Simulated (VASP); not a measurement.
# AgAu: equation of state with LDA

AgAu:

```
Au Ag
1.0
     2.85825    0.00000    0.00000
    -1.42913    2.47532    0.00000
     0.00000    0.00000    4.62121
Au Ag
1 1
Direct
  0.66667 0.33333 0.00000
  0.00000 0.00000 0.50000
```

The cell comes from a database or a generator and needn't be the stable form of this composition.

```json
{"Program": "VASP 6.6.1", "Task": "equation of state", "Functional": "LDA", "Potentials or basis": "VASP PAW LDA potentials, release 64 (Au, Ag)", "Cutoff": "520 eV", "k mesh": "8 × 8 × 6", "Occupations": "fermi-dirac, width 0.05 eV", "Spin": "no spin polarisation"}
```

```
Equilibrium volume                        : 16.36 Å³/atom
Bulk modulus at fixed shape and positions : 162 GPa
Pressure derivative of the bulk modulus   : 6.3 (rough: it moves with the points fitted)
```

Energy against volume, from the lowest point:
```tsv
volume (Å³/atom)	energy (meV/atom)
15.694	15.05
16.021	3.70
16.348	0.00
16.675	2.95
17.002	11.63
```

All runs of the series together: 89 s on 1 thread of AMD EPYC 7R13 Processor (Zen 3) (shared host).

Caveat: the cell was scaled at fixed shape and fractional positions, which overstates the stiffness of a crystal with free parameters, most of all of layers and chains. Spin-orbit coupling is left out, which matters for the levels of Au.
